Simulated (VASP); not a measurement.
# BaSbO3 in VASP: reference runs

How does BaSbO3 come out in PBE? The cell is run as given.

Program: VASP 6.6.1. These are calculated values, not measurements. Logs are shortened: lines on timing, memory, paths and dates and some standing lists are left out, and cuts for length are marked.

### Step 1. The undisturbed slab

The cell holds a slab with vacuum, 10 atoms: a = 5.304 Å, b = 5.304 Å, c = 20.760 Å, α = 90.00°, β = 90.00°, γ = 120.00°.

### Step 2. Single point, PBE (the (0 0 1) slab of BaSb2O6, cut from the database cell, not relaxed)

File INCAR:

```
SYSTEM = BaSbO3
ALGO     = Normal         ! electronic algorithm
DIPOL    = 0.5 0.5 0.500
EDIFF    = 1E-7           ! SCF threshold, eV
ENCUT    = 520            ! plane-wave cutoff, eV
GGA      = PE             ! functional
IDIPOL   = 3            
ISIF     = 2              ! what is computed and relaxed
ISMEAR   = -1             ! smearing method
LASPH    = .True.         ! aspherical terms in the spheres
LCHARG   = .False.        ! write CHGCAR
LDIPOL   = .True.       
LREAL    = .False.        ! projectors in reciprocal space
LWAVE    = .False.        ! write WAVECAR
NBANDS   = 44             ! bands
NELM     = 80             ! most SCF steps
PREC     = Accurate       ! precision mode
SIGMA    = 0.05           ! smearing width, eV
```

File KPOINTS:

```
k-points
0
Gamma
  6 6 1
  0 0 0
```

File POSCAR:

```
BaSbO3
1.0
    5.3035989904      0.0000000000      0.0000000000
   -2.6517994952      4.5930514572      0.0000000000
    0.0000000000      0.0000000000     20.7602000000
Ba O Sb
2 6 2
Direct
    0.0000000000      0.0000000000      0.3612681959
    0.0000000000      0.0000000000      0.6387318041
    0.0000000000      0.3875000000      0.4489189497
    0.6125000000      0.6125000000      0.4489189497
    0.3875000000      0.0000000000      0.4489189497
    0.3875000000      0.3875000000      0.5510810503
    0.0000000000      0.6125000000      0.5510810503
    0.6125000000      0.0000000000      0.5510810503
    0.3333333333      0.6666666666      0.5000000000
    0.6666666667      0.3333333334      0.5000000000
```

Potentials or basis: VASP PAW PBE potentials, release 64 (Ba_sv, O, Sb).

Started as:

```console
> cat potpaw_PBE.64/Ba_sv/POTCAR potpaw_PBE.64/O/POTCAR potpaw_PBE.64/Sb/POTCAR > POTCAR
> mpirun -np 1 vasp_std > vasp.out
```

OUTCAR:

```text
SYSTEM = BaSbO3
   EDIFF = 1E-7
   ENCUT = 520
   GGA = PE
   ISIF = 2
   ISMEAR = -1
   LASPH = .True.
   LREAL = .False.
   NELM = 80
   PREC = Accurate

 ion  position               nearest neighbor table
   1  0.000  0.000  0.361-   5 2.74   4 2.74   3 2.74   9 4.20  10 4.20  10 4.20   9 4.20  10 4.20
                             9 4.20
   2  0.000  0.000  0.639-   8 2.74   7 2.74   6 2.74   9 4.20  10 4.20  10 4.20   9 4.20  10 4.20
                             9 4.20
   3  0.000  0.388  0.449-   9 1.96  10 1.96   1 2.74
   4  0.612  0.612  0.449-  10 1.96   9 1.96   1 2.74
   5  0.388  0.000  0.449-   9 1.96  10 1.96   1 2.74
   6  0.388  0.388  0.551-   9 1.96  10 1.96   2 2.74
   7  0.000  0.612  0.551-  10 1.96   9 1.96   2 2.74
   8  0.612  0.000  0.551-  10 1.96   9 1.96   2 2.74
   9  0.333  0.667  0.500-   3 1.96   6 1.96   7 1.96   4 1.96   5 1.96   8 1.96  10 3.06  10 3.06
                            10 3.06   2 4.20   1 4.20   1 4.20   2 4.20   2 4.20   1 4.20
  10  0.667  0.333  0.500-   7 1.96   4 1.96   3 1.96   6 1.96   8 1.96   5 1.96   9 3.06   9 3.06
                             9 3.06   1 4.20   2 4.20   1 4.20   2 4.20   1 4.20   2 4.20

  LATTYP: Found a hexagonal cell.
 ALAT       =     5.3035989904
 C/A-ratio  =     3.9143608025

  Lattice vectors:

 A1 = (   5.3035989904,   0.0000000000,   0.0000000000)
 A2 = (  -2.6517994952,   4.5930514572,   0.0000000000)
 A3 = (   0.0000000000,   0.0000000000,  20.7602000000)

Analysis of symmetry for initial positions (statically):
=====================================================================
 Subroutine PRICEL returns:
 Original cell was already a primitive cell.

 Routine SETGRP: Setting up the symmetry group for a
 hexagonal supercell.

 Subroutine GETGRP returns: Found 12 space group operations
 (whereof 12 operations were pure point group operations)
 out of a pool of 24 trial point group operations.

The static configuration has the point symmetry D_3d.

Analysis of symmetry for dynamics (positions and initial velocities):
=====================================================================
 Subroutine PRICEL returns:
 Original cell was already a primitive cell.

 Routine SETGRP: Setting up the symmetry group for a
 hexagonal supercell.

 Subroutine GETGRP returns: Found 12 space group operations
 (whereof 12 operations were pure point group operations)
 out of a pool of 24 trial point group operations.

The dynamic configuration has the point symmetry D_3d.

 Subroutine INISYM returns: Found 12 space group operations
 (whereof 12 operations are pure point group operations),
 and found     1 'primitive' translations

----------------------------------------------------------------------------------------

                                     Primitive cell

  volume of cell :     505.7123

  direct lattice vectors                    reciprocal lattice vectors
     5.303598990  0.000000000  0.000000000     0.188551209  0.108860091  0.000000000
    -2.651799495  4.593051457  0.000000000     0.000000000  0.217720182  0.000000000
     0.000000000  0.000000000 20.760200000     0.000000000  0.000000000  0.048169093

  length of vectors
     5.303598990  5.303598990 20.760200000     0.217720182  0.217720182  0.048169093

  position of ions in fractional coordinates (direct lattice)
     0.000000000  0.000000000  0.361268196
     0.000000000  0.000000000  0.638731804
     0.000000000  0.387500000  0.448918950
     0.612500000  0.612500000  0.448918950
     0.387500000  0.000000000  0.448918950
     0.387500000  0.387500000  0.551081050
     0.000000000  0.612500000  0.551081050
     0.612500000  0.000000000  0.551081050
     0.333333333  0.666666667  0.500000000
     0.666666667  0.333333333  0.500000000

  ion indices of the primitive-cell ions
   primitive index   ion index
                 1           1
                 2           2
                 3           3
                 4           4
                 5           5
                 6           6
                 7           7
                 8           8
                 9           9
                10          10

----------------------------------------------------------------------------------------

 KPOINTS: k-points

Automatic generation of k-mesh.
 Grid dimensions read from file:
 generate k-points for:    6    6    1

 Generating k-lattice:

  Cartesian coordinates                     Fractional coordinates (reciprocal lattice)
     0.031425201  0.018143349  0.000000000     0.166666667 -0.000000000  0.000000000
     0.000000000  0.036286697  0.000000000     0.000000000  0.166666667  0.000000000
     0.000000000  0.000000000  0.048169093     0.000000000  0.000000000  1.000000000

  Length of vectors
     0.036286697  0.036286697  0.048169093

  Shift w.r.t. Gamma in fractional coordinates (k-lattice)
     0.000000000  0.000000000  0.000000000

 Subroutine IBZKPT returns following result:
 ===========================================

 Found      7 irreducible k-points:

 Following reciprocal coordinates:
            Coordinates               Weight
  0.000000  0.000000  0.000000      1.000000
  0.166667 -0.000000  0.000000      6.000000
  0.333333  0.000000  0.000000      6.000000
  0.500000  0.000000  0.000000      3.000000
  0.166667  0.166667  0.000000      6.000000
  0.333333  0.166667  0.000000     12.000000
  0.333333  0.333333  0.000000      2.000000
   k-points           NKPTS =      7   k-points in BZ     NKDIM =      7   number of bands    NBANDS=     44
   number of dos      NEDOS =    301   number of ions     NIONS =     10
   total plane-waves  NPLWV = 256000
   dimension x,y,z NGX =    40 NGY =   40 NGZ =  160
   dimension x,y,z NGXF=    80 NGYF=   80 NGZF=  320
   ions per type =               2   6   2
   NGX,Y,Z   is equivalent  to a cutoff of  12.54, 12.54, 12.81 a.u.
   NGXF,Y,Z  is equivalent  to a cutoff of  25.08, 25.08, 25.63 a.u.
 SYSTEM =  BaSbO3
   PREC   = accura    normal or accurate (medium, high low for compatibility)
   ISTART =      0    job   : 0-new  1-cont  2-samecut
   ICHARG =      2    charge: 1-file 2-atom 10-const
   ISPIN  =      1    spin polarized calculation?
   LNONCOLLINEAR =      F non collinear calculations
   LSORBIT =      F    spin-orbit coupling
   LASPH  =      T    aspherical Exc in radial PAW
   ENCUT  =  520.0 eV  38.22 Ry    6.18 a.u.   9.86  9.86 38.60*2*pi/ulx,y,z
   NELM   =     80;   NELMIN=  2; NELMDL= -5     # of ELM steps
   EDIFF  = 0.1E-06   stopping-criterion for ELM
   LREAL  =      F    real-space projection
   EDIFFG = 0.1E-05   stopping-criterion for IOM
   NSW    =      0    number of steps for IOM
   IBRION =     -1    ionic relax: 0-MD 1-quasi-New 2-CG
   NFREE  =      0    steps in history (QN), initial steepest desc. (CG)
   ISIF   =      2    stress and relaxation
   ISYM   =      2    0-nonsym 1-usesym 2-fastsym
   POTIM  = 0.5000    time-step for ionic-motion
   TEBEG  =    0.0;   TEEND  =   0.0 temperature during run
   PSTRESS=    0.0 pullay stress
   NELECT =      66.0000    total number of electrons
   NUPDOWN=      -1.0000    fix difference up-down
   EMIN   =  10.00;   EMAX   =-10.00  energy-range for DOS
   EFERMI =   0.00;   METHOD = LEGACY
   ISMEAR =    -1;   SIGMA  =   0.05  broadening in eV -4-tet -1-fermi 0-gaus
   EFERMI_NEDOS =   21; number of points for ismear=-14 and -15
   IALGO  =     38    algorithm
   IMIX   =      4    mixing-type and parameters
     AMIX     =   0.40;   BMIX     =  1.00
     AMIX_MAG =   1.60;   BMIX_MAG =  1.00
  volume/ion in A,a.u.               =      50.57       341.27
  Fermi-wavevector in a.u.,A,eV,Ry     =   0.830402  1.569232  9.382132  0.689567
  Thomas-Fermi vector in A             =   1.943113
   LORBIT       =      0    0 simple, 1 ext, 2 COOP (PROOUT), +10 PAW based schemes
   GGA     = PE    functional components
   LHFCALC =     F    Hartree Fock is set to
   AEXX    =    0.0000 exact exchange contribution
   IVDW    =     0    specifies the selected vdW correction
   LEPSILON=     F    determine dielectric tensor
   LRPA    =     F    only Hartree local field effects (RPA)
 non-spin polarized calculation
  energy-cutoff  :      520.00
  volume of cell :      505.71
 maximum number of plane-waves:     13662
 NGX is ok and might be reduce to    40
   NGX = 19   NGY = 19   NGZ = 77

 dipolmoment           0.000000      0.000000     -0.000000 electrons x Angstroem

 number of electron      65.9999985 magnetization

 dipolmoment           0.000000      0.000000      0.000000 electrons x Angstroem

 Free energy of the ion-electron system (eV)
  ---------------------------------------------------
  ext. energy  EPLUGINS =         0.00000000
  ---------------------------------------------------
  free energy    TOTEN  =       -57.17946322 eV

  energy without entropy =      -57.16208209  energy(sigma->0) =      -57.17077265

 E-fermi :   0.6494     XC(G=0):  -4.5593

 val. band max:        0.6105973247   @ k =   0.3333   0.0000   0.0000
 cond. band min:       0.7409497291   @ k =   0.0000   0.0000   0.0000
 fundamental gap:      0.1303524044
 Fermi energy:         0.6494108949

 k-point     1 :       0.0000    0.0000    0.0000
  band No.  band energies     occupation
      1     -29.2362      2.00000
      2     -29.2351      2.00000
      3     -22.9588      2.00000
      4     -20.7353      2.00000
      5     -20.7353      2.00000
      6     -20.5291      2.00000
[... 36 lines left out ...]
     43       3.2088      0.00000
     44       3.3976      0.00000

 k-point     2 :       0.1667   -0.0000    0.0000
  band No.  band energies     occupation
      1     -29.2352      2.00000
      2     -29.2343      2.00000
      3     -22.8601      2.00000
      4     -20.9342      2.00000
      5     -20.7851      2.00000
      6     -20.4518      2.00000
[... 36 lines left out ...]
     43       3.2776      0.00000
     44       3.3687      0.00000

 k-point     3 :       0.3333    0.0000    0.0000
  band No.  band energies     occupation
      1     -29.2333      2.00000
      2     -29.2326      2.00000
      3     -22.5900      2.00000
      4     -21.3833      2.00000
      5     -20.8563      2.00000
      6     -20.2982      2.00000
[... 36 lines left out ...]
     43       3.3316      0.00000
     44       3.4580      0.00000

 k-point     4 :       0.5000    0.0000    0.0000
  band No.  band energies     occupation
      1     -29.2323      2.00000
      2     -29.2318      2.00000
      3     -22.3484      2.00000
      4     -21.7065      2.00000
      5     -20.8862      2.00000
      6     -20.1990      2.00000
[... 36 lines left out ...]
     43       3.2411      0.00000
     44       3.4305      0.00000

 k-point     5 :       0.1667    0.1667    0.0000
  band No.  band energies     occupation
      1     -29.2338      2.00000
      2     -29.2330      2.00000
      3     -22.6727      2.00000
      4     -21.2500      2.00000
      5     -20.8483      2.00000
      6     -20.3386      2.00000
[... 36 lines left out ...]
     43       3.2823      0.00000
     44       3.3643      0.00000

 k-point     6 :       0.3333    0.1667    0.0000
  band No.  band energies     occupation
      1     -29.2324      2.00000
      2     -29.2318      2.00000
      3     -22.3584      2.00000
      4     -21.6782      2.00000
      5     -20.9057      2.00000
      6     -20.1853      2.00000
[... 36 lines left out ...]
     43       3.0461      0.00000
     44       3.3871      0.00000

 k-point     7 :       0.3333    0.3333    0.0000
  band No.  band energies     occupation
      1     -29.2319      2.00000
      2     -29.2313      2.00000
      3     -22.0290      2.00000
      4     -22.0290      2.00000
      5     -20.9399      2.00000
      6     -20.0131      2.00000
[... 36 lines left out ...]
     43       3.1676      0.00000
     44       3.1712      0.00000

------------------------ aborting loop because EDIFF is reached ----------------------------------------

 vacuum level on the upper side and lower side of the slab       (xc-potential included)        -0.297        -0.297

  FORCE on cell =-STRESS in cart. coord.  units (eV):
  Direction    XX          YY          ZZ          XY          YZ          ZX
  --------------------------------------------------------------------------------------
  -------------------------------------------------------------------------------------
  Total       11.4789403     11.4789403     12.1268170      0.0000000      0.0000000      0.0000000
  in kB       36.3671156     36.3671156     38.4196923      0.0000000      0.0000000      0.0000000
  external PRESSURE =      37.0513078 kB  Pullay stress =       0.0000000 kB

 VOLUME and BASIS-vectors are now :
 -----------------------------------------------------------------------------
  energy-cutoff  :      520.00
  volume of cell :      505.71
      direct lattice vectors                 reciprocal lattice vectors
     5.303598990  0.000000000  0.000000000     0.188551209  0.108860091  0.000000000
    -2.651799495  4.593051457  0.000000000     0.000000000  0.217720182  0.000000000
     0.000000000  0.000000000 20.760200000     0.000000000  0.000000000  0.048169093

 POSITION                                       TOTAL-FORCE (eV/Angst)
 -----------------------------------------------------------------------------------
      0.00000      0.00000      7.50000         0.000000     -0.000000      0.472909
      0.00000      0.00000     13.26020         0.000000     -0.000000     -0.472909
     -1.02757      1.77981      9.31965         0.632285     -1.095150     -2.357687
      1.62423      2.81324      9.31965         0.632285      1.095150     -2.357687
      2.05514      0.00000      9.31965        -1.264571     -0.000000     -2.357687
      1.02757      1.77981     11.44055        -0.632285     -1.095150      2.357687
     -1.62423      2.81324     11.44055        -0.632285      1.095150      2.357687
      3.24845      0.00000     11.44055         1.264571      0.000000      2.357687
     -0.00000      3.06203     10.38010        -0.000000      0.000000     -0.000000
      2.65180      1.53102     10.38010         0.000000     -0.000000     -0.000000
 -----------------------------------------------------------------------------------
    total drift:                                0.000000      0.000000      0.000000

  FREE ENERGIE OF THE ION-ELECTRON SYSTEM (eV)
  ---------------------------------------------------
  free  energy   TOTEN  =       -57.1794632207 eV

  energy  without entropy=      -57.1620820863  energy(sigma->0) =      -57.17077265

 vacuum level on the upper side and lower side of the slab         3.214         3.214
```

Run time: 2.7 min. Hardware: 1 thread of AMD EPYC 9R45 (Zen 5), shared host; peak memory 0.6 GiB.

What came out:

```
Free energy            : -57.1795 eV
Largest force          : 2.675 eV/Å
Band gap on the k mesh : none (metal or under the smearing width)
```

Forces in eV/Å, atoms in the order of the input:
```
Ba   0.000  0.000  0.473
Ba   0.000  0.000 -0.473
O    0.632 -1.095 -2.358
O    0.632  1.095 -2.358
O   -1.265  0.000 -2.358
O   -0.632 -1.095  2.358
O   -0.632  1.095  2.358
O    1.265  0.000  2.358
Sb   0.000  0.000  0.000
Sb   0.000  0.000  0.000
```

Levels at points of the mesh, in eV from the Fermi level:
```tsv
k point	band 30	band 31	band 32	band 33	band 34	band 35	band 36	band 37	band 38	band 39
(0.00, 0.00, 0.00)	-4.79	-4.74	-4.74	-1.36	-0.67	0.09	1.16	1.28	1.71	1.71
(0.50, 0.00, 0.00)	-4.75	-4.65	-4.60	0.46	0.53	0.55	0.59	1.08	1.60	1.72
```

Spin-orbit coupling is left out, which matters for the levels of Ba, Sb.
